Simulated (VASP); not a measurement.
# Y2H2C (P-3m1) in VASP: relaxation of cell and atoms with r2SCAN

Aim: the relaxation of cell and atoms of Y2H2C with r2SCAN.

Everything below comes from runs of VASP 6.6.1. Logs are shortened: lines on timing, memory, paths and dates and some standing lists are left out, and cuts for length are marked.

## (1) The cell of the first run

The structure is trigonal, space group P-3m1 (No. 164). The conventional cell has a = 3.656 Å, b = 3.656 Å, c = 5.997 Å, α = 90.00°, β = 90.00°, γ = 120.00°. Within 3.0 Å of Y (site symmetry 3m) lie 4 H at 2.28 to 2.33 Å and 3 C at 2.51 Å. Within 3.0 Å of H (site symmetry 3m) lie 4 Y at 2.28 to 2.33 Å and 3 H at 2.47 Å. C (site symmetry -3m) has 6 Y at 2.51 Å and 6 H at 3.16 Å within 3.3 Å.

## (2) Relaxation of cell and atoms, r2SCAN

POSCAR reads:

```
Y2H2C
1.0
    3.6556000000      0.0000000000      0.0000000000
   -1.8278000000      3.1658424700      0.0000000000
    0.0000000000      0.0000000000      5.9973000000
Y H C
2 2 1
Direct
    0.3333333300      0.6666666700      0.2265000000
    0.6666666700      0.3333333300      0.7735000000
    0.3333333300      0.6666666700      0.6070000000
    0.6666666700      0.3333333300      0.3930000000
    0.0000000000      0.0000000000      0.0000000000
```

INCAR.step1 reads:

```
SYSTEM = Y2H2C
PREC = Accurate
ENCUT = 600
ISMEAR = -1
SIGMA = 0.1
LREAL = .FALSE.
LASPH = .TRUE.
NELM = 80
GGA = PE
ALGO = Normal
EDIFF = 1E-4
LWAVE = .TRUE.
LCHARG = .FALSE.
```

INCAR.step2 reads:

```
SYSTEM = Y2H2C
PREC = Accurate
ENCUT = 600
EDIFF = 1E-6
ISMEAR = -1
SIGMA = 0.1
LREAL = .FALSE.
LASPH = .TRUE.
NELM = 80
ALGO = Normal
ISIF = 3
LWAVE = .FALSE.
LCHARG = .FALSE.
METAGGA = R2SCAN
LMIXTAU = .TRUE.
IBRION = 2
NSW = 80
EDIFFG = -0.01
ISTART = 1
```

KPOINTS reads:

```
regular mesh
0
G
  10 10 5
  0 0 0
```

Potentials or basis: VASP PAW PBE potentials, release 64 (Y_sv, H, C).

On the command line:

```console
$ cat potpaw_PBE.64/Y_sv/POTCAR potpaw_PBE.64/H/POTCAR potpaw_PBE.64/C/POTCAR > POTCAR
$ cp INCAR.step1 INCAR
$ mpirun -np 1 vasp_std > vasp.out
$ cp INCAR.step2 INCAR
$ mpirun -np 1 vasp_std > vasp.out
```

OUTCAR:

```text
SYSTEM = Y2H2C
   PREC = Accurate
   ENCUT = 600
   EDIFF = 1E-6
   ISMEAR = -1
   LREAL = .FALSE.
   LASPH = .TRUE.
   NELM = 80
   ISIF = 3
   METAGGA = R2SCAN
   IBRION = 2
   NSW = 80
   EDIFFG = -0.01
   ISTART = 1

 ion  position               nearest neighbor table
   1  0.333  0.667  0.227-   3 2.28   4 2.33   4 2.33   4 2.33   5 2.51   5 2.51   5 2.51   2 3.44
                             2 3.44   2 3.44   2 3.90   2 3.90   2 3.90
   2  0.667  0.333  0.773-   4 2.28   3 2.33   3 2.33   3 2.33   5 2.51   5 2.51   5 2.51   1 3.44
                             1 3.44   1 3.44   1 3.90   1 3.90   1 3.90
   3  0.333  0.667  0.607-   1 2.28   2 2.33   2 2.33   2 2.33
   4  0.667  0.333  0.393-   2 2.28   1 2.33   1 2.33   1 2.33
   5  0.000  0.000  0.000-   1 2.51   2 2.51   2 2.51   1 2.51   2 2.51   1 2.51

  LATTYP: Found a hexagonal cell.
 ALAT       =     3.6556000000
 C/A-ratio  =     1.6405788379

  Lattice vectors:

 A1 = (   3.6556000000,   0.0000000000,   0.0000000000)
 A2 = (  -1.8278000000,   3.1658424700,   0.0000000000)
 A3 = (   0.0000000000,   0.0000000000,   5.9973000000)

Analysis of symmetry for initial positions (statically):
=====================================================================
 Subroutine PRICEL returns:
 Original cell was already a primitive cell.

 Routine SETGRP: Setting up the symmetry group for a
 hexagonal supercell.

 Subroutine GETGRP returns: Found 12 space group operations
 (whereof 12 operations were pure point group operations)
 out of a pool of 24 trial point group operations.

The static configuration has the point symmetry D_3d.

Analysis of symmetry for dynamics (positions and initial velocities):
=====================================================================
 Subroutine PRICEL returns:
 Original cell was already a primitive cell.

 Routine SETGRP: Setting up the symmetry group for a
 hexagonal supercell.

 Subroutine GETGRP returns: Found 12 space group operations
 (whereof 12 operations were pure point group operations)
 out of a pool of 24 trial point group operations.

The dynamic configuration has the point symmetry D_3d.

 Subroutine INISYM returns: Found 12 space group operations
 (whereof 12 operations are pure point group operations),
 and found     1 'primitive' translations

----------------------------------------------------------------------------------------

                                     Primitive cell

  volume of cell :      69.4071

  direct lattice vectors                    reciprocal lattice vectors
     3.655600000  0.000000000  0.000000000     0.273552905  0.157935843  0.000000000
    -1.827800000  3.165842470  0.000000000     0.000000000  0.315871686  0.000000000
     0.000000000  0.000000000  5.997300000     0.000000000  0.000000000  0.166741700

  length of vectors
     3.655600000  3.655600003  5.997300000     0.315871687  0.315871686  0.166741700

  position of ions in fractional coordinates (direct lattice)
     0.333333330  0.666666670  0.226500000
     0.666666670  0.333333330  0.773500000
     0.333333330  0.666666670  0.607000000
     0.666666670  0.333333330  0.393000000
     0.000000000  0.000000000  0.000000000

  ion indices of the primitive-cell ions
   primitive index   ion index
                 1           1
                 2           2
                 3           3
                 4           4
                 5           5

----------------------------------------------------------------------------------------

 KPOINTS: regular mesh

Automatic generation of k-mesh.
 Grid dimensions read from file:
 generate k-points for:   10   10    5

 Generating k-lattice:

  Cartesian coordinates                     Fractional coordinates (reciprocal lattice)
     0.027355291  0.015793584  0.000000000     0.100000000 -0.000000000  0.000000000
     0.000000000  0.031587169  0.000000000     0.000000000  0.100000000  0.000000000
     0.000000000  0.000000000  0.033348340     0.000000000  0.000000000  0.200000000

  Length of vectors
     0.031587169  0.031587169  0.033348340

  Shift w.r.t. Gamma in fractional coordinates (k-lattice)
     0.000000000  0.000000000  0.000000000

 Subroutine IBZKPT returns following result:
 ===========================================

 Found     58 irreducible k-points:

 Following reciprocal coordinates:
            Coordinates               Weight
  0.000000  0.000000  0.000000      1.000000
  0.100000  0.000000  0.000000      6.000000
  0.200000  0.000000  0.000000      6.000000
  0.300000  0.000000  0.000000      6.000000
  0.400000  0.000000  0.000000      6.000000
  0.500000  0.000000  0.000000      3.000000
[... 16 lines left out ...]
  0.000000  0.400000  0.200000      6.000000
  0.500000  0.000000  0.200000      6.000000
 [... further k-points ...]
   k-points           NKPTS =     58   k-points in BZ     NKDIM =     58   number of bands    NBANDS=     18
   number of dos      NEDOS =    301   number of ions     NIONS =      5
   total plane-waves  NPLWV =  43200
   dimension x,y,z NGX =    30 NGY =   30 NGZ =   48
   dimension x,y,z NGXF=    60 NGYF=   60 NGZF=   96
   ions per type =               2   2   1
   NGX,Y,Z   is equivalent  to a cutoff of  13.64, 13.64, 13.31 a.u.
   NGXF,Y,Z  is equivalent  to a cutoff of  27.29, 27.29, 26.61 a.u.
 SYSTEM =  Y2H2C
   PREC   = accura    normal or accurate (medium, high low for compatibility)
   ISTART =      1    job   : 0-new  1-cont  2-samecut
   ICHARG =      0    charge: 1-file 2-atom 10-const
   ISPIN  =      1    spin polarized calculation?
   LNONCOLLINEAR =      F non collinear calculations
   LSORBIT =      F    spin-orbit coupling
   LASPH  =      T    aspherical Exc in radial PAW
   ENCUT  =  600.0 eV  44.10 Ry    6.64 a.u.   7.30  7.30 11.98*2*pi/ulx,y,z
   NELM   =     80;   NELMIN=  2; NELMDL=  0     # of ELM steps
   EDIFF  = 0.1E-05   stopping-criterion for ELM
   LREAL  =      F    real-space projection
   EDIFFG = -.1E-01   stopping-criterion for IOM
   NSW    =     80    number of steps for IOM
   IBRION =      2    ionic relax: 0-MD 1-quasi-New 2-CG
   NFREE  =      1    steps in history (QN), initial steepest desc. (CG)
   ISIF   =      3    stress and relaxation
   ISYM   =      2    0-nonsym 1-usesym 2-fastsym
   POTIM  = 0.5000    time-step for ionic-motion
   TEBEG  =    0.0;   TEEND  =   0.0 temperature during run
   PSTRESS=    0.0 pullay stress
   NELECT =      28.0000    total number of electrons
   NUPDOWN=      -1.0000    fix difference up-down
   EMIN   =  10.00;   EMAX   =-10.00  energy-range for DOS
   EFERMI =   0.00;   METHOD = LEGACY
   ISMEAR =    -1;   SIGMA  =   0.10  broadening in eV -4-tet -1-fermi 0-gaus
   EFERMI_NEDOS =   21; number of points for ismear=-14 and -15
   IALGO  =     38    algorithm
   IMIX   =      4    mixing-type and parameters
     AMIX     =   0.40;   BMIX     =  1.00
     AMIX_MAG =   1.60;   BMIX_MAG =  1.00
  volume/ion in A,a.u.               =      13.88        93.68
  Fermi-wavevector in a.u.,A,eV,Ry     =   1.209650  2.285906 19.908755  1.463252
  Thomas-Fermi vector in A             =   2.345221
   LORBIT       =      0    0 simple, 1 ext, 2 COOP (PROOUT), +10 PAW based schemes
   METAGGA = R2SCAN    functional components
   LHFCALC =     F    Hartree Fock is set to
   AEXX    =    0.0000 exact exchange contribution
   IVDW    =     0    specifies the selected vdW correction
   LEPSILON=     F    determine dielectric tensor
   LRPA    =     F    only Hartree local field effects (RPA)
 conjugate gradient relaxation of ions
 non-spin polarized calculation
  energy-cutoff  :      600.00
  volume of cell :       69.41
 maximum number of plane-waves:      2352
 NGX is ok and might be reduce to    30
   NGX = 15   NGY = 15   NGZ = 23

--------------------------------------- Ionic step        1  -------------------------------------------

 number of electron      28.0000001 magnetization

 Free energy of the ion-electron system (eV)
  ---------------------------------------------------
  ext. energy  EPLUGINS =         0.00000000
  ---------------------------------------------------
  free energy    TOTEN  =       -60.89495582 eV

  energy without entropy =      -60.88319129  energy(sigma->0) =      -60.88907356

------------------------ aborting loop because EDIFF is reached ----------------------------------------

  FORCE on cell =-STRESS in cart. coord.  units (eV):
  Direction    XX          YY          ZZ          XY          YZ          ZX
  --------------------------------------------------------------------------------------
  -------------------------------------------------------------------------------------
  Total        0.2145698      0.2145698     -0.0305044      0.0000000     -0.0000000     -0.0000000
  in kB        4.9530816      4.9530816     -0.7041576      0.0000000     -0.0000000     -0.0000000
  external PRESSURE =       3.0673352 kB  Pullay stress =       0.0000000 kB

 VOLUME and BASIS-vectors are now :
 -----------------------------------------------------------------------------
  energy-cutoff  :      600.00
  volume of cell :       69.41
      direct lattice vectors                 reciprocal lattice vectors
     3.655600000  0.000000000  0.000000000     0.273552905  0.157935843  0.000000000
    -1.827800000  3.165842470  0.000000000     0.000000000  0.315871686  0.000000000
     0.000000000  0.000000000  5.997300000     0.000000000  0.000000000  0.166741700
[... 274 lines left out ...]
 POSITION                                       TOTAL-FORCE (eV/Angst)
 -----------------------------------------------------------------------------------
     -0.00000      2.11454      1.34907        -0.000000      0.000000      0.010108
      1.83125      1.05727      4.65911         0.000000     -0.000000     -0.010108
     -0.00000      2.11454      3.66441        -0.000000      0.000000      0.007774
      1.83125      1.05727      2.34378         0.000000     -0.000000     -0.007774
     -1.83125      3.17181      0.00000        -0.000000     -0.000000      0.000000
 -----------------------------------------------------------------------------------
    total drift:                               -0.000000      0.000000      0.000000

  FREE ENERGIE OF THE ION-ELECTRON SYSTEM (eV)
  ---------------------------------------------------
  free  energy   TOTEN  =       -60.8992769589 eV

  energy  without entropy=      -60.8884443591  energy(sigma->0) =      -60.89386066

--------------------------------------- Ionic step        9  -------------------------------------------

 number of electron      28.0000001 magnetization

 Free energy of the ion-electron system (eV)
  ---------------------------------------------------
  ext. energy  EPLUGINS =         0.00000000
  ---------------------------------------------------
  free energy    TOTEN  =       -60.89933976 eV

  energy without entropy =      -60.88848388  energy(sigma->0) =      -60.89391182

 E-fermi :   3.1434     XC(G=0): -10.6495

 val. band max:        3.1362552581   @ k =   0.5000   0.0000   0.0000
 cond. band min:       3.1921862502   @ k =   0.1000   0.0000   0.0000
 fundamental gap:      0.0559309921
 Fermi energy:         3.1434056760

 k-point     1 :       0.0000    0.0000    0.0000
  band No.  band energies     occupation
      1     -39.8875      2.00000
      2     -39.8127      2.00000
      3     -19.6399      2.00000
      4     -19.0698      2.00000
      5     -19.0698      2.00000
      6     -18.9997      2.00000
[... 10 lines left out ...]
     17       6.2805      0.00000
     18       6.8902      0.00000
[... 463 lines left out ...]
 k-point    24 :       0.5000    0.0000    0.2000
  band No.  band energies     occupation
      1     -39.8220      2.00000
      2     -39.8002      2.00000
      3     -19.5980      2.00000
      4     -19.4807      2.00000
      5     -19.2483      2.00000
      6     -19.2022      2.00000
[... 10 lines left out ...]
     17       7.4194      0.00000
     18       8.6613      0.00000

 [... further k-points ...]
[... 5 lines left out ...]
  --------------------------------------------------------------------------------------
  -------------------------------------------------------------------------------------
  Total        0.0226079      0.0226079     -0.0343925      0.0000000      0.0000000      0.0000000
  in kB        0.5189316      0.5189316     -0.7894294      0.0000000      0.0000000      0.0000000
  external PRESSURE =       0.0828112 kB  Pullay stress =       0.0000000 kB

 VOLUME and BASIS-vectors are now :
 -----------------------------------------------------------------------------
  energy-cutoff  :      600.00
  volume of cell :       69.80
      direct lattice vectors                 reciprocal lattice vectors
     3.663517635  0.000000000 -0.000000000     0.272961700  0.157594511 -0.000000000
    -1.831758818  3.172699343  0.000000000    -0.000000000  0.315189021 -0.000000000
    -0.000000000  0.000000000  6.005287760     0.000000000 -0.000000000  0.166519914

 POSITION                                       TOTAL-FORCE (eV/Angst)
 -----------------------------------------------------------------------------------
     -0.00000      2.11513      1.34883        -0.000000      0.000000      0.006065
      1.83176      1.05757      4.65645         0.000000     -0.000000     -0.006065
     -0.00000      2.11513      3.66390        -0.000000      0.000000      0.003395
      1.83176      1.05757      2.34139         0.000000     -0.000000     -0.003395
      0.00000      0.00000      0.00000        -0.000000     -0.000000      0.000000
 -----------------------------------------------------------------------------------
    total drift:                               -0.000000      0.000000      0.000000

  FREE ENERGIE OF THE ION-ELECTRON SYSTEM (eV)
  ---------------------------------------------------
  free  energy   TOTEN  =       -60.8993397601 eV

  energy  without entropy=      -60.8884838849  energy(sigma->0) =      -60.89391182

 reached required accuracy - stopping structural energy minimisation
```

It took 19 min on 1 thread of AMD EPYC 9R45 (Zen 5), shared host; peak memory 0.27 GiB.

Results:

| Quantity | Value |
| --- | --- |
| Free energy | -60.8993 eV |
| Relaxed volume | 13.96 Å³/atom |
| Relaxed cell | a = 3.664 Å, b = 3.664 Å, c = 6.005 Å, α = 90.00°, β = 90.00°, γ = 120.00° |
| Space group after relaxing (to 0.1 Å) | P-3m1 (No. 164) |
| Energy gained by relaxing | 0.9 meV/atom |
| Ionic steps | 9 |
| Pressure after relaxing | 0.0 GPa |
| Largest force after relaxing | 0.006 eV/Å |
| Band gap on the k mesh | zero (bands 14 and 15 overlap by 0.57 eV) |

Forces in eV/Å, atoms in the order of the input:
```
Y    0.000  0.000  0.006
Y    0.000  0.000 -0.006
H    0.000  0.000  0.003
H    0.000  0.000 -0.003
C    0.000  0.000  0.000
```

Step by step:
| step | energy change (eV) | largest force (eV/Å) | pressure (GPa) | volume (Å³) |
| --- | --- | --- | --- | --- |
| 1 | 0.0000 | 0.2152 | 0.31 | 69.41 |
| 2 | -0.0033 | 0.0686 | 0.17 | 69.67 |
| 3 | -0.0033 | 0.0670 | 0.16 | 69.70 |
| 4 | -0.0038 | 0.0497 | -0.13 | 69.88 |
| 5 | -0.0039 | 0.0420 | -0.27 | 69.96 |
| 6 | -0.0042 | 0.0230 | -0.08 | 69.87 |
| 7 | -0.0043 | 0.0105 | 0.01 | 69.81 |
| 8 | -0.0043 | 0.0101 | 0.03 | 69.80 |
| 9 | -0.0044 | 0.0061 | 0.01 | 69.80 |

Final structure:
```cif
data_structure
_symmetry_space_group_name_H-M 'P 1'
_symmetry_Int_Tables_number 1
_cell_length_a 3.6635
_cell_length_b 3.6635
_cell_length_c 6.0053
_cell_angle_alpha 90.000
_cell_angle_beta 90.000
_cell_angle_gamma 120.000
_cell_volume 69.80
loop_
_atom_site_label
_atom_site_type_symbol
_atom_site_fract_x
_atom_site_fract_y
_atom_site_fract_z
_atom_site_occupancy
Y1 Y 0.33333 0.66667 0.22461 1
Y2 Y 0.66667 0.33333 0.77539 1
H1 H 0.33333 0.66667 0.61011 1
H2 H 0.66667 0.33333 0.38989 1
C1 C 0.00000 0.00000 0.00000 1
```

Levels at points of the mesh, in eV from the Fermi level:
| k point | band 12 | band 13 | band 14 | band 15 | band 16 | band 17 |
| --- | --- | --- | --- | --- | --- | --- |
| (0.00, 0.00, 0.00) | -0.78 | -0.78 | 0.56 | 2.77 | 3.14 | 3.14 |
| (0.50, 0.00, 0.00) | -1.61 | -0.83 | -0.76 | -0.01 | 4.60 | 4.88 |

Caveat: the PAW data sets were made with another functional, which shifts forces and pressure a little. Zero-point motion and thermal expansion aren't in these numbers.

The gap in the log of VASP goes by the Fermi energy; the results here count the filled bands.